# Electronic dielectric constant of ZnS with VASP at least cost

## Aim

We study cubic ZnS, two atoms in the cell, with PBE and PAW potentials in VASP. Each point first converges the ground state, then computes the linear response to an electric field with the ions clamped, local fields included. The result is the electronic dielectric constant, wanted within 0.2 of its converged value. ZnS serves in devices mainly as a phosphor host in thin-film electroluminescent displays. For gate dielectrics it is an awkward candidate: its gap is modest beside that of the usual oxides, and a gate also feels the lattice response, which clamped ions leave out. We therefore treat the number as the electronic part only. PBE makes the gap too small and so tends to put this constant too high; convergence doesn't cure that.

## Plan

We start at the lowest cutoff and refine the k mesh first, because the response sums transitions over the whole zone and should depend on sampling more than the total density does. With a mesh in hand we raise the cutoff, then repeat the mesh series at a higher cutoff to see whether the two settings act independently. After that we loosen the stopping threshold, and finally try the coarser FFT grids and real-space projection, to learn whether they save anything without moving the result. ZnS has a gap, so the narrow Gaussian smearing should leave the occupations alone. We stop at the cheapest point whose neighbours on the tighter side agree with it well inside 0.2.

## Run 1: Mesh first, lowest cutoff

We refine the mesh from 5×5×5 to 10×10×10 at 250 eV, with tight SCF and accurate grids so that only sampling moves the result. The steps should shrink quickly in a gapped crystal, though odd and even meshes may alternate.

Other settings: ENCUT 250 eV; EDIFF 1e-08 eV; PREC Accurate; LREAL .FALSE.

| k mesh | plane waves | irreducible k points | electronic dielectric constant (mean) | iterations | CPU time |
| --- | --- | --- | --- | --- | --- |
| 5×5×5 | 359 | 10 | 6.777 | 121 | 26 s |
| 6×6×6 | 366 | 16 | 6.296 | 121 | 35 s |
| 7×7×7 | 363 | 20 | 6.082 | 119 | 42 s |
| 8×8×8 | 363 | 29 | 5.983 | 120 | 64 s |
| 10×10×10 | 364 | 47 | 5.913 | 114 | 94 s |

Held in all points: SIGMA 0.01 eV; smearing (ISMEAR) Gaussian (0); LASPH .TRUE.; NELM 100; ALGO Normal.

Program: VASP 6.6.1. Hardware: 1 MPI rank on Intel Xeon Platinum 8488C (Sapphire Rapids), shared host, where equal work scatters by about 50 % in time. Launched as `mpirun -np 1 vasp_std > vasp.out`.

In the order of the rows, peak memory: 0.13, 0.14, 0.14, 0.15, 0.19 GiB. In all rows, bands: 13.

The constant falls smoothly, with no odd-even alternation, and each unit step in the mesh is a little under half the one before. Continued beyond 10×10×10, that pattern would take off only a few hundredths more. So 8×8×8, 0.070 above the densest mesh, has room to spare, while 7×7×7, at 0.169 above it, would use up nearly the whole tolerance on sampling alone. Cost follows the irreducible k points, 29 against 20 for these two. All this is at one low cutoff.

## Run 2: Raising the cutoff

We hold 8×8×8, whose sampling error is small enough to leave room for a basis error, and go from 300 to 600 eV. If 250 eV is too low for the Zn d states, the constant should shift noticeably.

Held in this round: k mesh 8×8×8; EDIFF 1e-08 eV; PREC Accurate; LREAL .FALSE.

| ENCUT | plane waves | electronic dielectric constant (mean) | iterations | CPU time |
| --- | --- | --- | --- | --- |
| 300 eV | 483 | 6.002 | 124 | 77 s |
| 350 eV | 604 | 6.004 | 130 | 70 s |
| 400 eV | 728 | 6.002 | 131 | 2.2 min |
| 500 eV | 1018 | 5.999 | 129 | 2.9 min |
| 600 eV | 1363 | 5.999 | 125 | 3.2 min |

In the order of the rows, peak memory: 0.18, 0.19, 0.22, 0.25, 0.32 GiB.

The cutoff hardly matters here. Going from 250 to 600 eV at 8×8×8 raises the constant by only 0.016, less than a tenth of the tolerance, and from 300 eV up the values stay within 0.005 of each other. The Zn d states evidently don't demand a large basis for this quantity. The plane waves, meanwhile, grow from 363 to 1363, so 250 eV is the economical choice for this quantity and tolerance, though it lies below the default cutoffs of both potentials. The small basis error is negative and the sampling error positive, so they partly offset each other; sampling is by far the larger.

## Run 3: Mesh again, higher cutoff

At 350 eV, where the basis error is negligible, we repeat the mesh series and extend it to 12×12×12. This checks that sampling and cutoff act independently, and shows how much 10×10×10 still lacks, which decides on 7×7×7.

Fixed here: ENCUT 350 eV; EDIFF 1e-08 eV; PREC Accurate; LREAL .FALSE.

| k mesh | plane waves | irreducible k points | electronic dielectric constant (mean) | iterations | CPU time |
| --- | --- | --- | --- | --- | --- |
| 6×6×6 | 598 | 16 | 6.317 | 136 | 42 s |
| 7×7×7 | 598 | 20 | 6.103 | 124 | 81 s |
| 10×10×10 | 600 | 47 | 5.933 | 128 | 1.8 min |
| 12×12×12 | 604 | 72 | 5.915 | 127 | 2.8 min |

In the order of the rows, peak memory: 0.16, 0.18, 0.24, 0.33 GiB.

Mesh and cutoff act independently: from 250 to 350 eV the constant rises by 0.020 or 0.021 on every mesh that we can compare. Going from 10×10×10 to 12×12×12 takes off only 0.018, so the series is nearly finished. Against that densest mesh, 8×8×8 is 0.088 too high, a comfortable error. At 7×7×7 it is 0.188, which leaves almost nothing for the remaining tail or for looser settings, and 6×6×6 is out at 0.402.

## Run 4: Loosening the SCF threshold

Every run so far took more than a hundred iterations, so the threshold is where time may be saved. We loosen it from 1e-7 to 1e-4 eV at 350 eV and 8×8×8, where the tight result is known.

Held in this round: ENCUT 350 eV; k mesh 8×8×8; PREC Accurate; LREAL .FALSE.

| EDIFF | electronic dielectric constant (mean) | iterations | CPU time |
| --- | --- | --- | --- |
| 1e-04 eV | 6.004 | 73 | 50 s |
| 1e-05 eV | 6.004 | 81 | 49 s |
| 1e-06 eV | 6.004 | 106 | 64 s |
| 1e-07 eV | 6.004 | 115 | 63 s |

All four thresholds give 6.004, the same as the tightest run, yet the iterations drop from 130 at 1e-8 eV to 73 at 1e-4 eV. The setting therefore acted, and the constant simply doesn't need a tight stop at this point. That fits a gapped two-atom cell, where ground state and field response both converge easily; the counts cover both, and the threshold stops both. The saving rests on the iteration count, since the times of 49 to 70 s lie within the scatter of the host.

## Run 5: Coarser grids, real-space projection

Two economies are left: PREC Normal and automatic real-space projection, each changed alone at 350 eV, 8×8×8 and 1e-8 eV, where we have the exact counterpart. In so small a cell we doubt that real-space projection pays.

Held in this round: ENCUT 350 eV; k mesh 8×8×8; EDIFF 1e-08 eV.

| PREC | LREAL | electronic dielectric constant (mean) | iterations | CPU time |
| --- | --- | --- | --- | --- |
| Normal | .FALSE. | 6.004 | 129 | 62 s |
| Accurate | Auto | 6.004 | 130 | 2.1 min |

Neither change moves the result: both runs give 6.004 again, with practically unchanged iteration counts. PREC Normal is safe here and its coarser grids are cheaper by size, but the gain is too small to resolve on this host. We keep accurate grids only because Normal was tried with the tight threshold alone. Real-space projection saves nothing in so small a cell.

We stop at 350 eV, 8×8×8 and 1e-4 eV, with accurate grids and reciprocal-space projection. A cutoff of 250 eV would need fewer plane waves, but we tested the loose threshold only at 350 eV. Its 6.004 lies about 0.09 above the 12×12×12 value, and the small tail beyond that mesh leaves it well inside 0.2. The 7×7×7 mesh at 250 eV has fewer k points and plane waves, though it needs 119 iterations against 73. It may be somewhat cheaper, but its margin is too thin.

## The check

The choice is now set against results that were kept out of sight during the study: a reference run, and the rest of a grid of 39 points, of which 20 were used above.

|  | ENCUT | k mesh | EDIFF | plane waves | irreducible k points | electronic dielectric constant (mean) | iterations | CPU time |
| --- | --- | --- | --- | --- | --- | --- | --- | --- |
| reference run | 800 eV | 12×12×12 | 1e-08 eV | 2085 | 72 | 5.911 | 128 | 16 min |
| adopted | 350 eV | 8×8×8 | 1e-04 eV | 604 | 29 | 6.004, +0.093 | 73 | 50 s |

Alike in these rows: PREC Accurate; LREAL .FALSE.

Differences are taken against the reference run. The adopted point differs from it by less than the tolerance. 27 of the 39 points lie within the tolerance. The reference run took 20 times the adopted point's time. The grid point whose settings come closest to the reference's (it has k mesh 10×10×10) differs from it by +0.018. The steps of the grid that lie nearest to the reference, in the most sensitive settings (in brackets, settings that differ from the reference): k mesh from 10×10×10 to 12×12×12 (at ENCUT 500 eV): −0.018. A further 1 point that was run is left out of the grid: settings that had no effect, changed the model, met a known fault of the program or were cut off by the clock. All points used took 29 min of CPU time.

## Assessment

The check confirms the adopted point: it lies 0.093 above the reference, just under half the tolerance, at a twentieth of the time. Nearly all of that error is k-point sampling. At 500 eV, 12×12×12 already matches the reference in every printed digit, and the last mesh step, −0.018, suggests that little is left beyond it.

The cutoff is where we overspent. At 8×8×8 and the tight threshold, 250 eV is off by only 0.072, with 363 plane waves instead of 604. It looks better than 350 eV because its small negative basis error offsets part of the sampling error, so we wouldn't read that as higher accuracy. Combining 250 eV with the loose threshold is the natural saving, but we tested that threshold only at 350 eV. Since 250 eV is below the potentials' default cutoffs, it shouldn't be carried over to other quantities untested.

The 7×7×7 mesh does pass, but with errors from 0.171 at 250 eV up to 0.192 at 350 eV, too close to the limit for our taste. Mesh and cutoff hardly interact, so each can be set on its own.

For a gate dielectric the lattice response has to be added. The Born charge that enters it, 2.016 e against 2.006 e, is already good at these settings, but the phonon frequencies it also needs would want their own convergence test.
